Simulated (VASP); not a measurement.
# YS (I4mm) in VASP: notebook, part 2 of 2

VASP 6.6.1. Earlier steps stand in the parts before.

## 5. Single point, PBEsol

File INCAR:

```
PREC = Accurate ; ENCUT = 520
EDIFF = 1E-6 ; ISMEAR = 0
SIGMA = 0.15 ; LREAL = F
LASPH = T ; NELM = 60
ALGO = Normal ; ISIF = 2
LWAVE = F ; LCHARG = T
GGA = PS ; LELF = T
LVHAR = T ; NBANDS = 16
```

File KPOINTS:

```
Automatic mesh
0
Gamma
  16 16 16
```

File POSCAR:

```
YS
1.0
    0.0000000000      2.7436500000      2.7436500000
    2.7436500000      0.0000000000      2.7436500000
    2.7436500000      2.7436500000      0.0000000000
Y S
1 1
Direct
    0.5000000000      0.5000000000      0.5000000000
   -0.0797295573     -0.0797295573      0.0797295573
```

Started as:

```
> cat potpaw_PBE.64/Y_sv/POTCAR potpaw_PBE.64/S/POTCAR > POTCAR
> mpirun -np 1 vasp_std > vasp.out
```

Wall time 7.4 min (1 thread of Oxide Virtual Turin-like, shared host); peak memory 0.35 GiB.

It converged, with:

```
Free energy   : -14.6305 eV
Pressure      : 8.0 GPa
Largest force : 4.582 eV/Å
```

Forces on the atoms (eV/Å):
```
Y    0.000  0.000 -4.582
S    0.000  0.000  4.582
```

Stress tensor (GPa, compression positive):
```
-2.16  0.00  0.00
 0.00 -2.16  0.00
 0.00  0.00 28.21
```

Levels at points of the mesh, in eV from the Fermi level:
```csv
k point,band 6,band 7,band 8,band 9,band 10,band 11,band 12,band 13
"(0.00, 0.00, 0.00)",-3.97,-3.97,-3.91,0.14,0.82,0.82,0.94,1.13
"(0.50, 0.00, 0.00)",-6.96,-5.10,-4.95,1.40,2.39,2.77,3.25,4.56
"(0.50, 0.50, 0.00)",-5.07,-4.01,-4.01,-2.20,2.09,2.37,3.74,3.74
"(0.00, 0.50, 0.50)",-5.44,-5.07,-4.00,-0.92,2.38,2.89,3.82,4.03
```

Caveat: the cell differs from its parent crystal (all S atoms moved +0.438 Å, as atom 2 towards its neighbour atom 1 (Y) at 2.744 Å); the PAW data sets were made with another functional, which shifts forces and pressure a little.

## 6. Single point, PBEsol

File INCAR:

```
SYSTEM = YS
  PREC = Accurate
  ENCUT = 520
  EDIFF = 1E-6
  ISMEAR = 0
  SIGMA = 0.15
  LREAL = .FALSE.
  LASPH = .TRUE.
  NELM = 60
  ALGO = Normal
  ISIF = 2
  LWAVE = .FALSE.
  LCHARG = .FALSE.
  GGA = PS
  NBANDS = 16
```

File KPOINTS:

```
regular mesh
0
G
  16 16 16
  0 0 0
```

Changes to POSCAR since step 5:

```diff
@@ -9,2 +9,2 @@
     0.5000000000      0.5000000000      0.5000000000
-   -0.0797295573     -0.0797295573      0.0797295573
+   -0.0569496838     -0.0569496838      0.0569496838
```

Potentials or basis: VASP PAW PBE potentials, release 64 (Y_sv, S).

Started as:

```
> cat potpaw_PBE.64/Y_sv/POTCAR potpaw_PBE.64/S/POTCAR > POTCAR
> mpirun -np 1 vasp_std > vasp.out
```

OUTCAR:

```text
SYSTEM = YS
   PREC = Accurate
   ENCUT = 520
   EDIFF = 1E-6
   ISMEAR = 0
   LREAL = .FALSE.
   LASPH = .TRUE.
   NELM = 60
   ISIF = 2
   GGA = PS

 ion  position               nearest neighbor table
   1  0.500  0.500  0.500-   2 2.43   2 2.76   2 2.76   2 2.76   2 2.76   2 3.06
   2  0.943  0.943  0.057-   1 2.43   1 2.76   1 2.76   1 2.76   1 2.76   1 3.06

  LATTYP: Found a face centered cubic cell.
 ALAT       =     5.4873000000

  Lattice vectors:

 A1 = (   0.0000000000,   2.7436500000,   2.7436500000)
 A2 = (   2.7436500000,   0.0000000000,   2.7436500000)
 A3 = (   2.7436500000,   2.7436500000,   0.0000000000)

Analysis of symmetry for initial positions (statically):
=====================================================================
 Subroutine PRICEL returns:
 Original cell was already a primitive cell.

 Routine SETGRP: Setting up the symmetry group for a
 face centered cubic supercell.

 Subroutine GETGRP returns: Found  8 space group operations
 (whereof  8 operations were pure point group operations)
 out of a pool of 48 trial point group operations.

The static configuration has the point symmetry C_4v.

Analysis of symmetry for dynamics (positions and initial velocities):
=====================================================================
 Subroutine PRICEL returns:
 Original cell was already a primitive cell.

 Routine SETGRP: Setting up the symmetry group for a
 face centered cubic supercell.

 Subroutine GETGRP returns: Found  8 space group operations
 (whereof  8 operations were pure point group operations)
 out of a pool of 48 trial point group operations.

The dynamic configuration has the point symmetry C_4v.

 Subroutine INISYM returns: Found  8 space group operations
 (whereof  8 operations are pure point group operations),
 and found     1 'primitive' translations

----------------------------------------------------------------------------------------

                                     Primitive cell

  volume of cell :      41.3063

  direct lattice vectors                    reciprocal lattice vectors
     0.000000000  2.743650000  2.743650000    -0.182238988  0.182238988  0.182238988
     2.743650000  0.000000000  2.743650000     0.182238988 -0.182238988  0.182238988
     2.743650000  2.743650000  0.000000000     0.182238988  0.182238988 -0.182238988

  length of vectors
     3.880107040  3.880107040  3.880107040     0.315647187  0.315647187  0.315647187

  position of ions in fractional coordinates (direct lattice)
     0.500000000  0.500000000  0.500000000
     0.943050316  0.943050316  0.056949684

  ion indices of the primitive-cell ions
   primitive index   ion index
                 1           1
                 2           2

----------------------------------------------------------------------------------------

 KPOINTS: regular mesh

Automatic generation of k-mesh.
 Grid dimensions read from file:
 generate k-points for:   16   16   16

 Generating k-lattice:

  Cartesian coordinates                     Fractional coordinates (reciprocal lattice)
    -0.011389937  0.011389937  0.011389937     0.062500000  0.000000000  0.000000000
     0.011389937 -0.011389937  0.011389937     0.000000000  0.062500000  0.000000000
     0.011389937  0.011389937 -0.011389937     0.000000000  0.000000000  0.062500000

  Length of vectors
     0.019727949  0.019727949  0.019727949

  Shift w.r.t. Gamma in fractional coordinates (k-lattice)
     0.000000000  0.000000000  0.000000000

 Subroutine IBZKPT returns following result:
 ===========================================

 Found    349 irreducible k-points:

 Following reciprocal coordinates:
            Coordinates               Weight
  0.000000  0.000000  0.000000      1.000000
  0.062500  0.000000  0.000000      8.000000
  0.125000  0.000000  0.000000      8.000000
  0.187500  0.000000  0.000000      8.000000
  0.250000  0.000000  0.000000      8.000000
  0.312500  0.000000  0.000000      8.000000
[... 16 lines left out ...]
  0.000000  0.437500  0.062500     16.000000
  0.500000  0.062500  0.000000      8.000000
 [... further k-points ...]
   k-points           NKPTS =    349   k-points in BZ     NKDIM =    349   number of bands    NBANDS=     16
   number of dos      NEDOS =    301   number of ions     NIONS =      2
   total plane-waves  NPLWV =  27000
   dimension x,y,z NGX =    30 NGY =   30 NGZ =   30
   dimension x,y,z NGXF=    60 NGYF=   60 NGZF=   60
   ions per type =               1   1
   NGX,Y,Z   is equivalent  to a cutoff of  12.85, 12.85, 12.85 a.u.
   NGXF,Y,Z  is equivalent  to a cutoff of  25.71, 25.71, 25.71 a.u.
 SYSTEM =  YS
   PREC   = accura    normal or accurate (medium, high low for compatibility)
   ISTART =      0    job   : 0-new  1-cont  2-samecut
   ICHARG =      2    charge: 1-file 2-atom 10-const
   ISPIN  =      1    spin polarized calculation?
   LNONCOLLINEAR =      F non collinear calculations
   LSORBIT =      F    spin-orbit coupling
   LASPH  =      T    aspherical Exc in radial PAW
   ENCUT  =  520.0 eV  38.22 Ry    6.18 a.u.   7.21  7.21  7.21*2*pi/ulx,y,z
   NELM   =     60;   NELMIN=  2; NELMDL= -5     # of ELM steps
   EDIFF  = 0.1E-05   stopping-criterion for ELM
   LREAL  =      F    real-space projection
   EDIFFG = 0.1E-04   stopping-criterion for IOM
   NSW    =      0    number of steps for IOM
   IBRION =     -1    ionic relax: 0-MD 1-quasi-New 2-CG
   NFREE  =      0    steps in history (QN), initial steepest desc. (CG)
   ISIF   =      2    stress and relaxation
   ISYM   =      2    0-nonsym 1-usesym 2-fastsym
   POTIM  = 0.5000    time-step for ionic-motion
   TEBEG  =    0.0;   TEEND  =   0.0 temperature during run
   PSTRESS=    0.0 pullay stress
   NELECT =      17.0000    total number of electrons
   NUPDOWN=      -1.0000    fix difference up-down
   EMIN   =  10.00;   EMAX   =-10.00  energy-range for DOS
   EFERMI =   0.00;   METHOD = LEGACY
   ISMEAR =     0;   SIGMA  =   0.15  broadening in eV -4-tet -1-fermi 0-gaus
   EFERMI_NEDOS =   21; number of points for ismear=-14 and -15
   IALGO  =     38    algorithm
   IMIX   =      4    mixing-type and parameters
     AMIX     =   0.40;   BMIX     =  1.00
     AMIX_MAG =   1.60;   BMIX_MAG =  1.00
  volume/ion in A,a.u.               =      20.65       139.37
  Fermi-wavevector in a.u.,A,eV,Ry     =   1.217734  2.301184 20.175754  1.482876
  Thomas-Fermi vector in A             =   2.353044
   LORBIT       =      0    0 simple, 1 ext, 2 COOP (PROOUT), +10 PAW based schemes
   GGA     = PS    functional components
   LHFCALC =     F    Hartree Fock is set to
   AEXX    =    0.0000 exact exchange contribution
   IVDW    =     0    specifies the selected vdW correction
   LEPSILON=     F    determine dielectric tensor
   LRPA    =     F    only Hartree local field effects (RPA)
 non-spin polarized calculation
 Gauss-broadening in eV      SIGMA  =   0.15
  energy-cutoff  :      520.00
  volume of cell :       41.31
 maximum number of plane-waves:      1139
 NGX is ok and might be reduce to    30
   NGX = 15   NGY = 15   NGZ = 15

 number of electron      17.0000001 magnetization

 Free energy of the ion-electron system (eV)
  ---------------------------------------------------
  ext. energy  EPLUGINS =         0.00000000
  ---------------------------------------------------
  free energy    TOTEN  =       -15.08426440 eV

  energy without entropy =      -15.07369300  energy(sigma->0) =      -15.07897870

 E-fermi :   6.6559     XC(G=0): -10.6567

 val. band max:        6.6542169414   @ k =   0.0000   0.0625   0.0625
 cond. band min:       6.6673533062   @ k =   0.1875   0.0000   0.0000
 fundamental gap:      0.0131363648
 Fermi energy:         6.6558930407

 k-point     1 :       0.0000    0.0000    0.0000
  band No.  band energies     occupation
      1     -36.4481      2.00000
      2     -16.5189      2.00000
      3     -16.4034      2.00000
      4     -16.4034      2.00000
      5      -8.3489      2.00000
      6       2.9359      2.00000
[... 8 lines left out ...]
     15      13.1227      0.00000
     16      19.2059      0.00000
[... 419 lines left out ...]
 k-point    24 :       0.5000    0.0625    0.0000
  band No.  band energies     occupation
      1     -36.4167      2.00000
      2     -16.9125      2.00000
      3     -16.5067      2.00000
      4     -16.4448      2.00000
      5      -7.0788      2.00000
      6      -0.3060      2.00000
[... 8 lines left out ...]
     15      14.0896      0.00000
     16      14.1057      0.00000

 [... further k-points ...]
[... 5 lines left out ...]
  --------------------------------------------------------------------------------------
  -------------------------------------------------------------------------------------
  Total       -0.5098733     -0.5098733      3.3863372      0.0000000     -0.0000000      0.0000000
  in kB      -19.7768318    -19.7768318    131.3483605      0.0000000     -0.0000000      0.0000000
  external PRESSURE =      30.5982323 kB  Pullay stress =       0.0000000 kB

 VOLUME and BASIS-vectors are now :
 -----------------------------------------------------------------------------
  energy-cutoff  :      520.00
  volume of cell :       41.31
      direct lattice vectors                 reciprocal lattice vectors
     0.000000000  2.743650000  2.743650000    -0.182238988  0.182238988  0.182238988
     2.743650000  0.000000000  2.743650000     0.182238988 -0.182238988  0.182238988
     2.743650000  2.743650000  0.000000000     0.182238988  0.182238988 -0.182238988

 POSITION                                       TOTAL-FORCE (eV/Angst)
 -----------------------------------------------------------------------------------
      2.74365      2.74365      2.74365         0.000000      0.000000     -2.766046
      2.74365      2.74365      5.17480         0.000000      0.000000      2.766046
 -----------------------------------------------------------------------------------
    total drift:                                0.000000      0.000000      0.000065

  FREE ENERGIE OF THE ION-ELECTRON SYSTEM (eV)
  ---------------------------------------------------
  free  energy   TOTEN  =       -15.0842643970 eV

  energy  without entropy=      -15.0736930020  energy(sigma->0) =      -15.07897870
```

Wall time 6.2 min (1 thread of Oxide Virtual Turin-like, shared host); peak memory 0.35 GiB.

Results:

```
Free energy   : -15.0843 eV
Pressure      : 3.1 GPa
Largest force : 2.766 eV/Å
```

Forces on the atoms (eV/Å):
```
Y    0.000  0.000 -2.766
S    0.000  0.000  2.766
```

Stress tensor (GPa, compression positive):
```
-1.98  0.00  0.00
 0.00 -1.98  0.00
 0.00  0.00 13.13
```

Caveat: the cell differs from its parent crystal (all S atoms moved +0.312 Å, as atom 2 towards its neighbour atom 1 (Y) at 2.744 Å); the PAW data sets were made with another functional, which shifts forces and pressure a little.

## 7. Single point, PBEsol

File INCAR:

```
SYSTEM = YS
ALGO     = Normal         ! electronic algorithm
EDIFF    = 1E-6           ! SCF threshold, eV
ENCUT    = 520            ! plane-wave cutoff, eV
GGA      = PS             ! functional
ISIF     = 2              ! what is computed and relaxed
ISMEAR   = 0              ! smearing method
LASPH    = .True.         ! aspherical terms in the spheres
LCHARG   = .False.        ! write CHGCAR
LREAL    = .False.        ! projectors in reciprocal space
LWAVE    = .False.        ! write WAVECAR
NBANDS   = 16             ! bands
NELM     = 100            ! most SCF steps
PREC     = Accurate       ! precision mode
SIGMA    = 0.15           ! smearing width, eV
```

File KPOINTS:

```
k-points
0
Gamma
  16 16 16
  0 0 0
```

Changes to POSCAR since step 6:

```diff
@@ -9,2 +9,2 @@
     0.5000000000      0.5000000000      0.5000000000
-   -0.0569496838     -0.0569496838      0.0569496838
+   -0.0341698103     -0.0341698103      0.0341698103
```

Started as:

```
> cat potpaw_PBE.64/Y_sv/POTCAR potpaw_PBE.64/S/POTCAR > POTCAR
> mpirun -np 1 vasp_std > vasp.out
```

Run time: 7.4 min. Hardware: 1 thread of Oxide Virtual Turin-like, shared host; peak memory 0.35 GiB.

It converged, with:

| Quantity | Value |
| --- | --- |
| Free energy | -15.3443 eV |
| Pressure | 0.1 GPa |
| Largest force | 1.466 eV/Å |

Forces on the atoms (eV/Å):
```
Y    0.000  0.000 -1.466
S    0.000  0.000  1.466
```

Stress tensor (GPa, compression positive):
```
-1.73  0.00  0.00
 0.00 -1.73  0.00
 0.00  0.00  3.63
```

Levels at points of the mesh, in eV from the Fermi level:
| k point | band 7 | band 8 | band 9 | band 10 | band 11 | band 12 |
| --- | --- | --- | --- | --- | --- | --- |
| (0.00, 0.00, 0.00) | -3.52 | -3.52 | -0.13 | 0.02 | 0.02 | 0.71 |
| (0.50, 0.00, 0.00) | -5.22 | -5.20 | 1.85 | 2.64 | 2.79 | 2.89 |
| (0.50, 0.50, 0.00) | -4.08 | -4.08 | -2.33 | 2.00 | 3.10 | 3.80 |
| (0.00, 0.50, 0.50) | -4.37 | -4.09 | -2.00 | 2.02 | 3.12 | 3.85 |

Caveat: the cell differs from its parent crystal (all S atoms moved +0.188 Å, as atom 2 towards its neighbour atom 1 (Y) at 2.744 Å); the PAW data sets were made with another functional, which shifts forces and pressure a little.
